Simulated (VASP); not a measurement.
A run of VASP 6.6.1:

The input INCAR:

```
SYSTEM = Be3N2
  PREC = Accurate
  ENCUT = 520
  EDIFF = 1E-7
  ISMEAR = 0
  SIGMA = 0.05
  LREAL = .FALSE.
  LASPH = .TRUE.
  NELM = 100
  ALGO = Fast
  ISIF = 2
  LWAVE = .FALSE.
  LCHARG = .TRUE.
  GGA = PE
  IVDW = 12
  LELF = .TRUE.
  LVHAR = .TRUE.
  NBANDS = 16
```

KPOINTS

```
Automatic mesh
0
G
  9 9 6
  0 0 0
```

File POSCAR:

```
Be3N2
1.0
    2.8177777140      0.0000000000      0.0000000000
   -1.4088888570      2.4402670826      0.0000000000
    0.0000000000      0.0000000000      4.6670220000
Be N
3 2
Direct
   -0.2744024402     -0.1229373629      0.0000000000
    0.6666666667      0.3333333333      0.6496330000
    0.3333333333      0.6666666667      0.3503670000
    0.3333333333      0.6666666667      0.7470580000
    0.6666666667      0.3333333333      0.2529420000
```

Potentials or basis: VASP PAW PBE potentials, release 64 (Be, N).

The run is started by

```bash
$ cat potpaw_PBE.64/Be/POTCAR potpaw_PBE.64/N/POTCAR > POTCAR
$ mpirun -np 1 vasp_std > vasp.out
```

Hardware: 1 thread of Intel(R) Xeon(R) 6975P-C (Granite Rapids), on a shared host.

How long does it take, and how much memory?

It took 53 s on 1 thread of Intel(R) Xeon(R) 6975P-C (Granite Rapids), with other jobs on the host, peak memory 0.23 GiB. Counts: scf iterations 15, k points 244.
